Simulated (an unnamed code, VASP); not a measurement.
# In3Te4: VASP beside the unnamed code, part 2 of 2

One calculation is typed for both programs; each brings its own data sets and cutoff. How far apart do they land?

VASP 6.6.1 and the unnamed code.

So far: Starting point; the unnamed code: single point, PBEsol; VASP: single point, PBEsol.

## 4. Comparison

Known differences besides the potentials themselves: the data sets hold 103 valence electrons in the unnamed code (default PAW (the set named soft_2) files) and 33 in VASP; the cutoff is 420 eV in the unnamed code and 350 eV in VASP (PREC = Normal); the unnamed code makes its cores anew for this functional, VASP keeps those of its PBE data sets; VASP leaves aspherical gradient terms in its spheres out (LASPH is not set), the unnamed code keeps them. Total energies have different zeros and are not compared.

Compared:

```csv
quantity,unnamed code,VASP,difference
"work function, lower of the two faces (eV)",5.10,5.11,0.00
"work function, higher of the two faces (eV)",5.10,5.11,0.00
```

Forces (eV/Å; atoms numbered as in POSCAR):

```csv
atom,"unnamed code x, y, z","VASP x, y, z"
Te1,"0.000, 0.000, -0.358","0.000, 0.000, -0.295"
Te2,"0.000, 0.000, -0.011","0.000, 0.000, 0.010"
Te3,"0.000, 0.000, 0.011","0.000, 0.000, -0.010"
Te4,"0.000, 0.000, 0.358","0.000, 0.000, 0.295"
In5,"0.000, 0.000, 0.046","0.000, 0.000, -0.013"
In6,"0.000, 0.000, 0.000","0.000, 0.000, 0.000"
In7,"0.000, 0.000, -0.046","0.000, 0.000, 0.013"
```

The forces differ by 27 meV/Å r.m.s., which is 29.9 % of the r.m.s. force of 0.09 eV/Å (both taken over all components). VASP's log warns that it found no field-free region in the vacuum, so its work functions are uncertain.

## 5. Other set-ups

Further runs change the set-up of one program: the unnamed code's method, potentials or start, or VASP's data sets, cutoff or form of LDA. The table gives the unnamed code less VASP for each quantity, since a change that brings one quantity closer may part another.

```csv
run,r.m.s. force difference (meV/Å),"work function, lower of the two faces (eV)","work function, higher of the two faces (eV)"
as above,27,-0.0048,-0.0048
cores kept as stored,27,-0.0048,-0.0048
The unnamed code's larger PAW set (cutoff 620 eV),27,-0.0054,-0.0054
norm-conserving potentials (cutoff 1120 eV),24,0.0053,0.0053
```

Wall times of the further runs, in the table's order: the unnamed code 11 s, the unnamed code 44 s and the unnamed code 78 s, on 4 threads of Arm Neoverse V2, shared host.

## 6. VASP: single point, LDA

With cell and atoms fixed, the geometry can't cause a difference; cores, projectors, grids and the points listed under the comparison can.

INCAR

```
SYSTEM = In3Te4
PREC = Normal
ENCUT = 350
EDIFF = 1E-06
NELM = 120
ISMEAR = 0
SIGMA = 0.05
LREAL = .FALSE.
ALGO = Normal
GGA = CA
NBANDS = 23
LORBIT = 11
LWAVE = .FALSE.
LCHARG = .FALSE.
KPAR = 4
IDIPOL = 3
LDIPOL = .TRUE.
DIPOL = 0.5 0.5 0.5
LVHAR = .TRUE.
LVACPOTAV = .TRUE.
```

POSCAR

```
In3Te4
1.0
    4.3405758950      0.0000000000      0.0000000000
   -2.1702879470      3.7590489920      0.0000000000
    0.0000000000      0.0000000000     25.6978597092
Te In
4 3
Direct
    0.6666666670      0.3333333330      0.7081469010
    0.3333333330      0.6666666670      0.5690649370
    0.0000000000      0.0000000000      0.4309350630
    0.6666666670      0.3333333330      0.2918530990
    0.0000000000      0.0000000000      0.6508141500
    0.6666666670      0.3333333330      0.5000000000
    0.3333333330      0.6666666670      0.3491858500
```

KPOINTS

```
Automatic mesh
0
Gamma
9 9 1
0 0 0
```

PAW data sets: Te and In (PBE family, release 64).

Run with:

```
> mpirun -np 4 vasp_std
```

Numbers of over 12 decimals in the logs are rounded to 6 here.

Output:

```text
[banner, memory and clock lines left out]
running    4 mpi-ranks, on    1 nodes
[...]
[... a notice as in an earlier step ...]

 LDA part: xc-table for (Slater(with rela. corr.)+CA(PZ))
 , standard interpolation
 POSCAR, INCAR and KPOINTS ok, starting setup
[...]
entering main loop
       N       E                     dE             d eps       ncg     rms          rms(c)
DAV:   1     0.162434192241E+03    0.16243E+03   -0.81098E+03   552   0.750E+02
DAV:   2    -0.831396753026E+01   -0.17075E+03   -0.16457E+03   783   0.148E+02
DAV:   3    -0.260169034023E+02   -0.17703E+02   -0.17517E+02   692   0.524E+01
DAV:   4    -0.268180117096E+02   -0.80111E+00   -0.80003E+00   834   0.128E+01
[...]
DAV:  22    -0.264057529463E+02   -0.23602E-05   -0.18999E-07   416   0.205E-03    0.477E-03
DAV:  23    -0.264057545501E+02   -0.16038E-05   -0.51709E-08   402   0.864E-04    0.281E-03
DAV:  24    -0.264057547760E+02   -0.22591E-06   -0.12567E-08   318   0.456E-04
 [... a notice as in an earlier step ...]

   1 F= -.26405755E+02 E0= -.26403666E+02  d E =-.417849E-02
```

OUTCAR, selected parts (step 6):

```text
  Total       -5.1678140     -5.1678140     -4.1990311     -0.0000000      0.0000000      0.0000000
  in kB      -19.7467287    -19.7467287    -16.0449134     -0.0000000      0.0000000      0.0000000
  external PRESSURE =     -18.5127902 kB  Pullay stress =       0.0000000 kB

 POSITION                                       TOTAL-FORCE (eV/Angst)
 -----------------------------------------------------------------------------------
      2.17029      1.25302     18.19786         0.000000     -0.000000     -0.434587
     -0.00000      2.50603     14.62375        -0.000000     -0.000000     -0.069749
      0.00000      0.00000     11.07411         0.000000      0.000000      0.069749
      2.17029      1.25302      7.50000        -0.000000      0.000000      0.434587
      0.00000      0.00000     16.72453         0.000000     -0.000000      0.092403
      2.17029      1.25302     12.84893         0.000000      0.000000      0.000000
     -0.00000      2.50603      8.97333        -0.000000      0.000000     -0.092403
 -----------------------------------------------------------------------------------
    total drift:                               -0.000001      0.000001     -0.000045

  FREE ENERGIE OF THE ION-ELECTRON SYSTEM (eV)
  ---------------------------------------------------
  free  energy   TOTEN  =       -26.4057547760 eV

  energy  without entropy=      -26.4015762861  energy(sigma->0) =      -26.40366553

[... 1 part as in an earlier step ...]

[... 2 further parts left out ...]
[key lines of the parts left out:]
E-fermi :   0.0250
```

The PAW data sets were made with PBE, though LDA sets exist; this is a small mismatch.

## 7. The unnamed code: single point, LDA

The same cell, functional (in two slightly different forms), mesh and smearing now go to the unnamed code, which takes its cutoff from its data sets.

input.yaml

```yaml
crystal:
  lattice:
    - [4.340575895, 0.0, 0.0]
    - [-2.170287947, 3.759048992, 0.0]
    - [0.0, 0.0, 25.6978597092]
  atoms:
    - { symbol: Te, position: [0.666666667, 0.333333333, 0.708146901] }
    - { symbol: Te, position: [0.333333333, 0.666666667, 0.569064937] }
    - { symbol: Te, position: [0.0, 0.0, 0.430935063] }
    - { symbol: Te, position: [0.666666667, 0.333333333, 0.291853099] }
    - { symbol: In, position: [0.0, 0.0, 0.65081415] }
    - { symbol: In, position: [0.666666667, 0.333333333, 0.5] }
    - { symbol: In, position: [0.333333333, 0.666666667, 0.34918585] }
hamiltonian:
  xc: lda
  pseudopotentials: { kind: paw }
kpoints:
  mp_grid: { grid: [9, 9, 1] }
scf:
  occupations: { method: gaussian, width: 0.05 }
  n_extra_bands: 5
efield:
  axis: 3
  dipole_correction: true
  ramp_width: 0.04
output:
  forces: true
  eigenvalues: true
  write_density: true
  write_potential: true
  elf: true
  volumetric_format: npy
```

Run with:

```
> dft run input.yaml --threads 4 --pin off --max-ram 9216MiB --backend cpu --events-out ev --progress --plain --runs-dir out
```

Output:

```text
[...]
Crystal: 7 atoms, lattice volume = 419.298 Å³
Basis set: ecut = 420 eV, 8215 PW (Γ)
Bands: 57, of which v1, the nominal top of the filled ones, is band 52 counted from 1 (51 counted from 0)
Symmetry: 6 space group operations
k-points: 12 of 81 (time reversal used)
[...]
k-point 0: bands = [... 48 lower, 1.2359, 1.2616, 1.2616, 1.9176, 2.8175, 3.3296, 3.7758, 4.7890, ... 1 higher]
  k-point 1: bands = [... 48 lower, 0.8294, 1.1589, 1.3031, 2.5246, 3.0871, 3.3031, 4.3084, 4.8075, ... 1 higher]
  k-point 2: bands = [... 48 lower, 0.8643, 0.9015, 1.2681, 2.0059, 2.9041, 3.2485, 4.6076, 5.3376, ... 1 higher]
  k-point 11: bands = [... 48 lower, 0.1936, 0.1936, 0.3863, 2.4191, 2.4191, 2.4980, 5.3638, 5.3638, ... 1 higher]
[key lines of the parts left out:]
SCF converged after 8 iterations
Free energy (F): -43681.693811 eV
Fermi energy:    1.884001 eV
Dipole field:    D = -0.000002 V/Å  (p = -0.000004 e·Å, saw-weighted, corrected)
Work function:   Φ+ = 5.2104 eV   Φ− = 5.2103 eV
```

Elapsed: 11 s, on 4 threads of Arm Neoverse V2, shared host; peak memory 0.91 GiB.

## 8. Comparison

What differs besides the data sets and the points named for the pairs above, as far as they apply: the two LDA forms differ slightly; VASP's log shows a relativistic correction to its local exchange, the unnamed code's none. Total energies have different zeros and are not compared.

Both answers:

```csv
quantity,unnamed code,VASP,difference
"work function, lower of the two faces (eV)",5.21,5.20,+0.01
"work function, higher of the two faces (eV)",5.21,5.20,+0.01
```

Forces (eV/Å; atoms numbered as in POSCAR):

```csv
atom,"unnamed code x, y, z","VASP x, y, z"
Te1,"0.000, 0.000, -0.540","0.000, 0.000, -0.435"
Te2,"0.000, 0.000, -0.100","0.000, 0.000, -0.070"
Te3,"0.000, 0.000, 0.100","0.000, 0.000, 0.070"
Te4,"0.000, 0.000, 0.540","0.000, 0.000, 0.435"
In5,"0.000, 0.000, 0.168","0.000, 0.000, 0.092"
In6,"0.000, 0.000, 0.000","0.000, 0.000, 0.000"
In7,"0.000, 0.000, -0.168","0.000, 0.000, -0.092"
```

The forces differ by 41 meV/Å r.m.s., which is 29.7 % of the r.m.s. force of 0.14 eV/Å (both taken over all components). VASP's log warns that it found no field-free region in the vacuum, so its work functions are uncertain.

## 9. What the set-up changes

Further runs change the set-up of one program: the unnamed code's method, potentials or start, or VASP's data sets, cutoff or form of LDA. The table gives the unnamed code less VASP for each quantity, since a change that brings one quantity closer may part another.

```csv
run,r.m.s. force difference (meV/Å),"work function, lower of the two faces (eV)","work function, higher of the two faces (eV)"
as above,41,0.0063,0.0064
cores kept as stored,41,0.0061,0.0061
The unnamed code's larger PAW set (cutoff 620 eV),41,0.0055,0.0055
norm-conserving potentials (cutoff 1120 eV),44,0.015,0.015
```

Wall times of the further runs, in the table's order: the unnamed code 12 s, the unnamed code 30 s and the unnamed code 33 s, on 4 threads of Arm Neoverse V2, shared host.

## 10. The unnamed code: single point, PBEsol, spin-orbit coupling

With cell and atoms fixed, the geometry can't cause a difference; cores, projectors, grids and the points listed under the comparison can.

input.yaml: that of step 7 with these lines changed.

```diff
@@ -14,4 +14,7 @@
 hamiltonian:
-  xc: lda
-  pseudopotentials: { kind: paw }
+  xc: pbesol
+  pseudopotentials: { kind: paw_fr }
+magnetization:
+  noncollinear: true
+  spin_orbit: true
 kpoints:
@@ -20,3 +23,3 @@
   occupations: { method: gaussian, width: 0.05 }
-  n_extra_bands: 5
+  n_extra_bands: 10
 efield:
@@ -28,5 +31 @@
   eigenvalues: true
-  write_density: true
-  write_potential: true
-  elf: true
-  volumetric_format: npy
```

Output:

```text
[...]
non-collinear run that drives no moment, with spin-orbit: no starting moment large enough to seed its density (crystal.atoms[].spin), no starting occupations that ask for one, no magnetisation constraint and no magnetic field, so the semilocal B_xc is pinned to zero
Crystal: 7 atoms, lattice volume = 419.298 Å³
[...]
k-point 1: bands = [... 99 lower, 1.4363, 1.5166, 1.5166, 2.8217, 2.8217, 3.3231, 3.3231, 3.5893, ... 6 higher]
  k-point 2: bands = [... 99 lower, 1.2437, 1.4949, 1.4949, 2.2361, 2.2361, 3.1430, 3.1430, 3.5373, ... 6 higher]
  k-point 11: bands = [... 99 lower, 0.4520, 0.5945, 0.5945, 2.5957, 2.5957, 2.6877, 2.6877, 2.7305, ... 6 higher]
[key lines of the parts left out:]
SCF converged after 9 iterations
Magnetization: |M| = 0.0000 μB,  M = (+0.0000, +0.0000, +0.0000) μB
Free energy (F): -44200.198552 eV
Fermi energy:    2.106979 eV
Dipole field:    D = 0.000000 V/Å  (p = 0.000001 e·Å, saw-weighted, corrected)
Work function:   Φ+ = 4.9791 eV   Φ− = 4.9791 eV
```

The job ended after 77 s (4 threads; peak memory 3.9 GiB).

## 11. VASP: single point, PBEsol, spin-orbit coupling

The same cell, functional, mesh and smearing now go to VASP, with its own data sets and cutoff.

INCAR: that of step 6 with these lines changed.

```diff
@@ -9,4 +9,9 @@
 ALGO = Normal
-GGA = CA
-NBANDS = 23
+GGA = PS
+LNONCOLLINEAR = .TRUE.
+MAGMOM = 0 0 0 0 0 0 0 0 0 0 0 0 0 0 0 0 0 0 0 0 0
+NBANDS = 46
+GGA_COMPAT = .FALSE.
+LASPH = .TRUE.
+LSORBIT = .TRUE.
 LORBIT = 11
```

POSCAR is that of step 6.

KPOINTS is that of step 6.

Run with:

```
> mpirun -np 4 vasp_ncl
```

Output:

```text
[banner, memory and clock lines left out]
running    4 mpi-ranks, on    1 nodes
[...]
[... a notice as in an earlier step ...]

 LDA part: xc-table for (Slater+PW92), standard interpolation
 POSCAR, INCAR and KPOINTS ok, starting setup
[...]
entering main loop
       N       E                     dE             d eps       ncg     rms          rms(c)
DAV:   1     0.165500460475E+03    0.16550E+03   -0.82611E+03  1104   0.765E+02
DAV:   2    -0.450528532642E+01   -0.17001E+03   -0.16506E+03  1514   0.150E+02
DAV:   3    -0.245512268321E+02   -0.20046E+02   -0.19754E+02  1354   0.549E+01
DAV:   4    -0.255653136108E+02   -0.10141E+01   -0.10107E+01  1504   0.141E+01
[...]
DAV:  23    -0.251957572412E+02   -0.29851E-05   -0.30327E-08   734   0.503E-04    0.530E-04
DAV:  24    -0.251957610500E+02   -0.38088E-05   -0.97793E-08   800   0.729E-04    0.136E-04
DAV:  25    -0.251957615103E+02   -0.46032E-06   -0.16382E-08   706   0.335E-04
 [... a notice as in an earlier step ...]

   1 F= -.25195762E+02 E0= -.25193613E+02  d E =-.429754E-02  mag=     0.0000    -0.0000     0.0000
```

From OUTCAR (step 11):

```text
  Total       -3.4848892     -3.4848892     -2.7582785     -0.0000000      0.0000000      0.0000000
  in kB      -13.3161066    -13.3161066    -10.5396553     -0.0000000      0.0000000      0.0000000
  external PRESSURE =     -12.3906228 kB  Pullay stress =       0.0000000 kB

 POSITION                                       TOTAL-FORCE (eV/Angst)
 -----------------------------------------------------------------------------------
      2.17029      1.25302     18.19786         0.000000      0.000000     -0.267202
     -0.00000      2.50603     14.62375         0.000000     -0.000000     -0.038607
      0.00000      0.00000     11.07411        -0.000000      0.000000      0.038607
      2.17029      1.25302      7.50000        -0.000000      0.000000      0.267202
      0.00000      0.00000     16.72453        -0.000000      0.000000      0.032848
      2.17029      1.25302     12.84893         0.000000      0.000000     -0.000000
     -0.00000      2.50603      8.97333         0.000000      0.000000     -0.032848
 -----------------------------------------------------------------------------------
    total drift:                               -0.000001      0.000001     -0.000019

  FREE ENERGIE OF THE ION-ELECTRON SYSTEM (eV)
  ---------------------------------------------------
  free  energy   TOTEN  =       -25.1957615103 eV

  energy  without entropy=      -25.1914639742  energy(sigma->0) =      -25.19361274

 magnetization (x)
# of ion       s       p       d       tot
------------------------------------------
    1        0.000  -0.000  -0.000  -0.000
    2        0.000   0.000   0.000   0.000
    3        0.000   0.000   0.000   0.000
    4        0.000  -0.000  -0.000  -0.000
    5       -0.000  -0.000   0.000  -0.000
    6        0.000   0.000  -0.000  -0.000
    7       -0.000  -0.000   0.000  -0.000
--------------------------------------------------
tot         -0.000  -0.000   0.000  -0.000

 magnetization (y)
# of ion       s       p       d       tot
------------------------------------------
    1        0.000  -0.000   0.000  -0.000
    2       -0.000   0.000   0.000  -0.000
    3       -0.000   0.000   0.000  -0.000
    4        0.000   0.000   0.000   0.000
    5        0.000   0.000  -0.000   0.000
    6       -0.000  -0.000   0.000  -0.000
    7        0.000   0.000  -0.000   0.000
--------------------------------------------------
tot          0.000  -0.000  -0.000   0.000

 magnetization (z)
# of ion       s       p       d       tot
------------------------------------------
    1        0.000   0.000   0.000   0.000
    2        0.000  -0.000   0.000  -0.000
    3        0.000  -0.000  -0.000  -0.000
    4        0.000   0.000   0.000   0.000
    5        0.000   0.000  -0.000   0.000
    6        0.000   0.000   0.000   0.000
    7        0.000   0.000  -0.000   0.000
--------------------------------------------------
tot          0.000  -0.000  -0.000   0.000

[... 1 part as in an earlier step ...]

[... 2 further parts left out ...]
[key lines of the parts left out:]
E-fermi :   0.2254
```

## 12. Differences

What differs besides the data sets and the points named for the pairs above, as far as they apply: spin-orbit coupling enters by fully relativistic files in the unnamed code and inside the spheres in VASP; the data sets hold 103 valence electrons in the unnamed code (fully relativistic PAW (standard-fr) files) and 33 in VASP. Total energies have different zeros and are not compared.

Both answers:

```csv
quantity,unnamed code,VASP,difference
"work function, lower of the two faces (eV)",4.98,4.98,0.00
"work function, higher of the two faces (eV)",4.98,4.98,0.00
```

Forces (eV/Å; atoms numbered as in POSCAR):

```csv
atom,"unnamed code x, y, z","VASP x, y, z"
Te1,"0.000, 0.000, -0.333","0.000, 0.000, -0.267"
Te2,"0.000, 0.000, -0.059","0.000, 0.000, -0.039"
Te3,"0.000, 0.000, 0.059","0.000, 0.000, 0.039"
Te4,"0.000, 0.000, 0.333","0.000, 0.000, 0.267"
In5,"0.000, 0.000, 0.093","0.000, 0.000, 0.033"
In6,"0.000, 0.000, 0.000","0.000, 0.000, 0.000"
In7,"0.000, 0.000, -0.093","0.000, 0.000, -0.033"
```

The forces differ by 28 meV/Å r.m.s., which is 33.6 % of the r.m.s. force of 0.08 eV/Å (both taken over all components). VASP's log warns that it found no field-free region in the vacuum, so its work functions are uncertain.

## 13. Further runs

Further runs change the set-up of one program: the unnamed code's method, potentials or start, or VASP's data sets, cutoff or form of LDA. The table gives the unnamed code less VASP for each quantity, since a change that brings one quantity closer may part another.

```csv
run,r.m.s. force difference (meV/Å),"work function, lower of the two faces (eV)","work function, higher of the two faces (eV)"
as above,28,5.0e-4,5.1e-4
cores kept as stored,28,4.3e-4,4.4e-4
The unnamed code's larger PAW set (cutoff 620 eV),28,-5.6e-4,-5.5e-4
norm-conserving potentials (cutoff 1088 eV),22,0.0075,0.0075
```

Wall times of the further runs, in the table's order: the unnamed code 1.8 min, the unnamed code 3.6 min and the unnamed code 4.8 min, on 4 threads of Arm Neoverse V2, shared host.

## 14. Outcome

- r.m.s. force difference (single point, PBEsol): 27 meV/Å
- r.m.s. force difference (single point, LDA): 41 meV/Å
- r.m.s. force difference (single point, PBEsol, spin-orbit coupling): 28 meV/Å

In words: The r.m.s. force difference is 41 meV/Å (single point, LDA), beyond the 12 meV/Å picked in this series as the mark of a large difference. Single point, PBEsol, norm-conserving potentials (cutoff 1120 eV): the difference in work function, lower of the two faces goes from -0.0048 to 0.0053 eV; the difference in work function, higher of the two faces goes from -0.0048 to 0.0053 eV. Single point, LDA, norm-conserving potentials (cutoff 1120 eV): the difference in work function, lower of the two faces goes from 0.0063 to 0.015 eV; the difference in work function, higher of the two faces goes from 0.0064 to 0.015 eV. Single point, PBEsol, spin-orbit coupling, the unnamed code's larger PAW set (cutoff 620 eV): the difference in work function, lower of the two faces goes from 5.0e-4 to -5.6e-4 eV; the difference in work function, higher of the two faces goes from 5.1e-4 to -5.5e-4 eV. Single point, PBEsol, spin-orbit coupling, norm-conserving potentials (cutoff 1088 eV): the difference in work function, lower of the two faces goes from 5.0e-4 to 0.0075 eV; the difference in work function, higher of the two faces goes from 5.1e-4 to 0.0075 eV. 4 further runs of this series are not shown here. Such differences can come from data sets, numerical settings and the points named under the comparisons, not from the functional's error against experiment.

[Lines on the potential files, build, host, timing and source positions are cut from VASP's logs without a mark.]

[Logs are printed without paths, hosts, clocks, repeated set-up lines and the standing remarks that a program may print on its own settings, such as how far it seeks lower states.]

[Hosts, paths, dates, database ids (printed as entryN), source tags and the programs' standing remarks are cut or masked in the printed files.]

[VASP's PBE data sets in a run with another functional are called a small mismatch above; for pressures it isn't always small: they can move by 1 GPa and more.]
